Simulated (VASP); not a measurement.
# CaZn (R3m) in VASP: further runs, part 2 of 2

VASP 6.6.1. Earlier steps stand in the parts before.

## (3) Single point, PBEsol

Input file INCAR:

```
SYSTEM = CaZn
PREC = Accurate
ENCUT = 520
EDIFF = 1E-6
ISMEAR = 0
SIGMA = 0.15
LREAL = .FALSE.
LASPH = .TRUE.
NELM = 100
ALGO = Normal
ISIF = 2
LWAVE = .FALSE.
LCHARG = .FALSE.
GGA = PS
NBANDS = 18
```

Input file KPOINTS:

```
Automatic mesh
0
G
  14 14 14
  0 0 0
```

Input file POSCAR:

```
CaZn
1.0
    3.6486837200      0.0000000000      0.0000000000
    0.0000000000      3.6486837200      0.0000000000
    0.0000000000      0.0000000000      3.6486837200
Ca Zn
1 1
Direct
    0.0395588049      0.0395588049      0.0395588049
    0.5000000000      0.5000000000      0.5000000000
```

Potentials or basis: VASP PAW PBE potentials, release 64 (Ca_sv, Zn).

Started as:

```bash
$ cat potpaw_PBE.64/Ca_sv/POTCAR potpaw_PBE.64/Zn/POTCAR > POTCAR
$ mpirun -np 1 vasp_std > vasp.out
```

OUTCAR:

```text
SYSTEM = CaZn
   PREC = Accurate
   ENCUT = 520
   EDIFF = 1E-6
   ISMEAR = 0
   LREAL = .FALSE.
   LASPH = .TRUE.
   NELM = 100
   ISIF = 2
   GGA = PS

 ion  position               nearest neighbor table
   1  0.040  0.040  0.040-   2 2.91   2 3.09   2 3.09   2 3.09
   2  0.500  0.500  0.500-   1 2.91   1 3.09   1 3.09   1 3.09

  LATTYP: Found a simple cubic cell.
 ALAT       =     3.6486837200

  Lattice vectors:

 A1 = (   3.6486837200,   0.0000000000,   0.0000000000)
 A2 = (   0.0000000000,   3.6486837200,   0.0000000000)
 A3 = (   0.0000000000,   0.0000000000,   3.6486837200)

Analysis of symmetry for initial positions (statically):
=====================================================================
 Subroutine PRICEL returns:
 Original cell was already a primitive cell.

 Routine SETGRP: Setting up the symmetry group for a
 simple cubic supercell.

 Subroutine GETGRP returns: Found  6 space group operations
 (whereof  6 operations were pure point group operations)
 out of a pool of 48 trial point group operations.

The static configuration has the point symmetry C_3v.

Analysis of symmetry for dynamics (positions and initial velocities):
=====================================================================
 Subroutine PRICEL returns:
 Original cell was already a primitive cell.

 Routine SETGRP: Setting up the symmetry group for a
 simple cubic supercell.

 Subroutine GETGRP returns: Found  6 space group operations
 (whereof  6 operations were pure point group operations)
 out of a pool of 48 trial point group operations.

The dynamic configuration has the point symmetry C_3v.

 Subroutine INISYM returns: Found  6 space group operations
 (whereof  6 operations are pure point group operations),
 and found     1 'primitive' translations

----------------------------------------------------------------------------------------

                                     Primitive cell

  volume of cell :      48.5745

  direct lattice vectors                    reciprocal lattice vectors
     3.648683720  0.000000000  0.000000000     0.274071440  0.000000000  0.000000000
     0.000000000  3.648683720  0.000000000     0.000000000  0.274071440  0.000000000
     0.000000000  0.000000000  3.648683720     0.000000000  0.000000000  0.274071440

  length of vectors
     3.648683720  3.648683720  3.648683720     0.274071440  0.274071440  0.274071440

  position of ions in fractional coordinates (direct lattice)
     0.039558805  0.039558805  0.039558805
     0.500000000  0.500000000  0.500000000

  ion indices of the primitive-cell ions
   primitive index   ion index
                 1           1
                 2           2

----------------------------------------------------------------------------------------

 KPOINTS: Automatic mesh

Automatic generation of k-mesh.
 Grid dimensions read from file:
 generate k-points for:   14   14   14

 Generating k-lattice:

  Cartesian coordinates                     Fractional coordinates (reciprocal lattice)
     0.019576531  0.000000000  0.000000000     0.071428571  0.000000000  0.000000000
     0.000000000  0.019576531  0.000000000     0.000000000  0.071428571  0.000000000
     0.000000000  0.000000000  0.019576531     0.000000000  0.000000000  0.071428571

  Length of vectors
     0.019576531  0.019576531  0.019576531

  Shift w.r.t. Gamma in fractional coordinates (k-lattice)
     0.000000000  0.000000000  0.000000000

 Subroutine IBZKPT returns following result:
 ===========================================

 Found    288 irreducible k-points:

 Following reciprocal coordinates:
            Coordinates               Weight
  0.000000  0.000000  0.000000      1.000000
  0.071429  0.000000  0.000000      6.000000
  0.142857  0.000000  0.000000      6.000000
  0.214286  0.000000  0.000000      6.000000
  0.285714  0.000000  0.000000      6.000000
  0.357143  0.000000  0.000000      6.000000
[... 16 lines left out ...]
 -0.142857  0.142857  0.000000      6.000000
  0.214286  0.142857  0.000000     12.000000
 [... further k-points ...]
   k-points           NKPTS =    288   k-points in BZ     NKDIM =    288   number of bands    NBANDS=     18
   number of dos      NEDOS =    301   number of ions     NIONS =      2
   total plane-waves  NPLWV =  21952
   dimension x,y,z NGX =    28 NGY =   28 NGZ =   28
   dimension x,y,z NGXF=    56 NGYF=   56 NGZF=   56
   ions per type =               1   1
   NGX,Y,Z   is equivalent  to a cutoff of  12.76, 12.76, 12.76 a.u.
   NGXF,Y,Z  is equivalent  to a cutoff of  25.52, 25.52, 25.52 a.u.
 SYSTEM =  CaZn
   PREC   = accura    normal or accurate (medium, high low for compatibility)
   ISTART =      0    job   : 0-new  1-cont  2-samecut
   ICHARG =      2    charge: 1-file 2-atom 10-const
   ISPIN  =      1    spin polarized calculation?
   LNONCOLLINEAR =      F non collinear calculations
   LSORBIT =      F    spin-orbit coupling
   LASPH  =      T    aspherical Exc in radial PAW
   ENCUT  =  520.0 eV  38.22 Ry    6.18 a.u.   6.78  6.78  6.78*2*pi/ulx,y,z
   NELM   =    100;   NELMIN=  2; NELMDL= -5     # of ELM steps
   EDIFF  = 0.1E-05   stopping-criterion for ELM
   LREAL  =      F    real-space projection
[... 7 lines left out ...]
   TEBEG  =    0.0;   TEEND  =   0.0 temperature during run
   PSTRESS=    0.0 pullay stress
   NELECT =      22.0000    total number of electrons
   NUPDOWN=      -1.0000    fix difference up-down
   EMIN   =  10.00;   EMAX   =-10.00  energy-range for DOS
   EFERMI =   0.00;   METHOD = LEGACY
   ISMEAR =     0;   SIGMA  =   0.15  broadening in eV -4-tet -1-fermi 0-gaus
   EFERMI_NEDOS =   21; number of points for ismear=-14 and -15
   IALGO  =     38    algorithm
   IMIX   =      4    mixing-type and parameters
     AMIX     =   0.40;   BMIX     =  1.00
     AMIX_MAG =   1.60;   BMIX_MAG =  1.00
  volume/ion in A,a.u.               =      24.29       163.90
  Fermi-wavevector in a.u.,A,eV,Ry     =   1.257225  2.375810 21.505552  1.580613
  Thomas-Fermi vector in A             =   2.390894
   LORBIT       =      0    0 simple, 1 ext, 2 COOP (PROOUT), +10 PAW based schemes
   GGA     = PS    functional components
   LHFCALC =     F    Hartree Fock is set to
   AEXX    =    0.0000 exact exchange contribution
   IVDW    =     0    specifies the selected vdW correction
   LEPSILON=     F    determine dielectric tensor
   LRPA    =     F    only Hartree local field effects (RPA)
 non-spin polarized calculation
 Gauss-broadening in eV      SIGMA  =   0.15
  energy-cutoff  :      520.00
  volume of cell :       48.57
 maximum number of plane-waves:      1357
   NGX = 13   NGY = 13   NGZ = 13

 number of electron      21.9999974 magnetization

 Free energy of the ion-electron system (eV)
  ---------------------------------------------------
  ext. energy  EPLUGINS =         0.00000000
  ---------------------------------------------------
  free energy    TOTEN  =        -4.06953602 eV

  energy without entropy =       -4.05416355  energy(sigma->0) =       -4.06184979

 E-fermi :   2.4156     XC(G=0):  -9.6143

 val. band max:        2.4130554937   @ k =  -0.1429   0.3571   0.3571
 cond. band min:       2.4159645712   @ k =   0.5000   0.3571   0.2857
 fundamental gap:      0.0029090774
 Fermi energy:         2.4155803152

 k-point     1 :       0.0000    0.0000    0.0000
  band No.  band energies     occupation
      1     -38.3717      2.00000
      2     -19.4183      2.00000
      3     -19.4088      2.00000
      4     -19.4088      2.00000
      5      -4.6171      2.00000
      6      -4.6171      2.00000
[... 10 lines left out ...]
     17       7.3116      0.00000
     18       7.4361      0.00000

 k-point     2 :       0.0714    0.0000    0.0000
  band No.  band energies     occupation
      1     -38.3710      2.00000
      2     -19.4231      2.00000
      3     -19.4120      2.00000
      4     -19.4080      2.00000
      5      -4.6156      2.00000
      6      -4.6103      2.00000
[... 10 lines left out ...]
     17       7.7393      0.00000
     18       7.8112      0.00000
[... 442 lines left out ...]
 k-point    24 :       0.2143    0.1429    0.0000
  band No.  band energies     occupation
      1     -38.3643      2.00000
      2     -19.4782      2.00000
      3     -19.4379      2.00000
      4     -19.4027      2.00000
      5      -4.5907      2.00000
      6      -4.5497      2.00000
[... 10 lines left out ...]
     17       8.1949      0.00000
     18       9.4867      0.00000

 [... further k-points ...]
[... 5 lines left out ...]
  --------------------------------------------------------------------------------------
  -------------------------------------------------------------------------------------
  Total       -0.0663151     -0.0663151     -0.0663151      0.1524840      0.1524840      0.1524840
  in kB       -2.1873286     -2.1873286     -2.1873286      5.0295165      5.0295165      5.0295165
  external PRESSURE =      -2.1873286 kB  Pullay stress =       0.0000000 kB

 VOLUME and BASIS-vectors are now :
 -----------------------------------------------------------------------------
  energy-cutoff  :      520.00
  volume of cell :       48.57
      direct lattice vectors                 reciprocal lattice vectors
     3.648683720  0.000000000  0.000000000     0.274071440  0.000000000  0.000000000
     0.000000000  3.648683720  0.000000000     0.000000000  0.274071440  0.000000000
     0.000000000  0.000000000  3.648683720     0.000000000  0.000000000  0.274071440

 POSITION                                       TOTAL-FORCE (eV/Angst)
 -----------------------------------------------------------------------------------
      0.14434      0.14434      0.14434        -0.357215     -0.357215     -0.357215
      1.82434      1.82434      1.82434         0.357215      0.357215      0.357215
 -----------------------------------------------------------------------------------
    total drift:                                0.000152      0.000152      0.000153

  FREE ENERGIE OF THE ION-ELECTRON SYSTEM (eV)
  ---------------------------------------------------
  free  energy   TOTEN  =        -4.0695360200 eV

  energy  without entropy=       -4.0541635522  energy(sigma->0) =       -4.06184979
```

OSZICAR:

```text
N       E                     dE             d eps       ncg     rms          rms(c)
DAV:   1     0.133166970596E+03    0.13317E+03   -0.10636E+04 10368   0.139E+03
DAV:   2     0.191414891643E+01   -0.13125E+03   -0.12852E+03 10722   0.310E+02
DAV:   3    -0.415074147519E+01   -0.60649E+01   -0.60180E+01 15830   0.682E+01
DAV:   4    -0.432418985496E+01   -0.17345E+00   -0.17244E+00 13042   0.804E+00
DAV:   5    -0.432844684473E+01   -0.42570E-02   -0.42526E-02 14228   0.109E+00    0.359E+00
DAV:   6    -0.409349440214E+01    0.23495E+00   -0.15195E+00 11808   0.159E+01    0.215E+00
DAV:   7    -0.407467252050E+01    0.18822E-01   -0.11438E-01 11598   0.410E+00    0.111E+00
DAV:   8    -0.406988076200E+01    0.47918E-02   -0.14723E-02 12160   0.114E+00    0.141E-01
DAV:   9    -0.406954867534E+01    0.33209E-03   -0.14921E-03 14852   0.406E-01    0.285E-02
DAV:  10    -0.406953547957E+01    0.13196E-04   -0.17818E-04 13234   0.102E-01    0.116E-02
DAV:  11    -0.406953578619E+01   -0.30661E-06   -0.16389E-05 11790   0.355E-02    0.398E-03
DAV:  12    -0.406953602001E+01   -0.23383E-06   -0.14301E-06  7700   0.140E-02
   1 F= -.40695360E+01 E0= -.40618498E+01  d E =-.153725E-01
```

Run time: 1.7 min. Hardware: 1 thread of AMD EPYC 9R45 (Zen 5), shared host; peak memory 0.34 GiB.

Results:

| Property | Result |
| --- | --- |
| Free energy | -4.0695 eV |
| Pressure | -0.2 GPa |
| Largest force | 0.619 eV/Å |
| Band gap on the k mesh | zero (bands 11 and 12 overlap by 2.08 eV) |

Forces in eV/Å, atoms in the order of the input:
```
Ca  -0.357 -0.357 -0.357
Zn   0.357  0.357  0.357
```

Levels at points of the mesh, in eV from the Fermi level:
| k point | band 8 | band 9 | band 10 | band 11 | band 12 | band 13 | band 14 | band 15 |
| --- | --- | --- | --- | --- | --- | --- | --- | --- |
| (0.00, 0.00, 0.00) | -6.87 | -6.87 | -6.45 | 1.45 | 1.45 | 4.36 | 4.58 | 4.58 |
| (0.50, 0.00, 0.00) | -6.91 | -6.87 | -4.09 | -2.60 | 2.03 | 2.52 | 2.58 | 4.85 |
| (0.50, 0.50, 0.00) | -6.93 | -6.78 | -3.19 | -0.25 | -0.22 | 1.32 | 3.67 | 3.74 |
| (0.50, 0.50, 0.50) | -6.78 | -6.78 | -1.02 | -0.63 | -0.63 | -0.05 | 4.57 | 4.66 |

Caveat: the cell differs from its parent crystal (all Ca atoms moved -0.250 Å, as atom 1 towards its neighbour atom 2 (Zn) at 3.160 Å); the PAW data sets were made with another functional, which shifts forces and pressure a little.

## (4) Single point, PBEsol

Input file INCAR:

```
  PREC = Accurate
  ENCUT = 520
  EDIFF = 1E-7
  ISMEAR = 0
  SIGMA = 0.15
  LREAL = False
  LASPH = True
  NELM = 100
  ALGO = Normal
  ISIF = 2
  LWAVE = False
  LCHARG = False
  GGA = PS
  NBANDS = 18
```

Input file KPOINTS:

```
regular mesh
0
Gamma
  14 14 14
```

Edit POSCAR of step 3 so:

```diff
@@ -8,3 +8,3 @@
 Direct
-    0.0395588049      0.0395588049      0.0395588049
+   -0.0593382073     -0.0593382073     -0.0593382073
     0.5000000000      0.5000000000      0.5000000000
```

Started as:

```bash
$ cat potpaw_PBE.64/Ca_sv/POTCAR potpaw_PBE.64/Zn/POTCAR > POTCAR
$ mpirun -np 1 vasp_std > vasp.out
```

It took 2.1 min on 1 thread of AMD EPYC 9R45 (Zen 5), shared host; peak memory 0.34 GiB.

Results (log left out):

```
Free energy            : -3.9680 eV
Pressure               : 0.6 GPa
Largest force          : 1.022 eV/Å
Band gap on the k mesh : zero (bands 11 and 12 overlap by 1.99 eV)
```

Forces in eV/Å, atoms in the order of the input:
```
Ca   0.590  0.590  0.590
Zn  -0.590 -0.590 -0.590
```

Stress tensor (GPa, compression positive):
```
0.63 1.18 1.18
1.18 0.63 1.18
1.18 1.18 0.63
```

Levels at points of the mesh, in eV from the Fermi level:
| k point | band 8 | band 9 | band 10 | band 11 | band 12 | band 13 | band 14 | band 15 |
| --- | --- | --- | --- | --- | --- | --- | --- | --- |
| (0.00, 0.00, 0.00) | -6.90 | -6.90 | -6.44 | 1.37 | 1.37 | 4.23 | 4.60 | 4.60 |
| (0.50, 0.00, 0.00) | -6.95 | -6.91 | -4.10 | -2.57 | 2.03 | 2.52 | 2.66 | 4.86 |
| (0.50, 0.50, 0.00) | -6.96 | -6.82 | -3.18 | -0.29 | -0.21 | 1.36 | 3.60 | 3.75 |
| (0.50, 0.50, 0.50) | -6.82 | -6.82 | -1.23 | -0.62 | -0.62 | 0.21 | 4.46 | 4.63 |

Caveat: the cell differs from its parent crystal (all Ca atoms moved +0.375 Å, as atom 1 towards its neighbour atom 2 (Zn) at 3.160 Å); the PAW data sets were made with another functional, which shifts forces and pressure a little.

## (5) Overview

| cell | gap on the mesh (eV) | pressure (GPa) | largest force (eV/Å) |
| --- | --- | --- | --- |
| as given, atomic positions A | none | 1.9 | 1.55 |
| as given, atomic positions B | none | -0.2 | 0.62 |
| as given, atomic positions C | none | 0.6 | 1.02 |

Alike in all rows: task single point; level PBEsol; potentials or basis VASP PAW PBE potentials, release 64 (Ca_sv, Zn); no spin polarisation; k mesh 14 × 14 × 14; cutoff (eV) 520; smearing gaussian 0.15 eV.

Caveats: the PAW data sets were made with another functional, which shifts forces and pressure a little.

Total energies depend on the potentials used, so only differences within one code and one set of settings carry meaning.
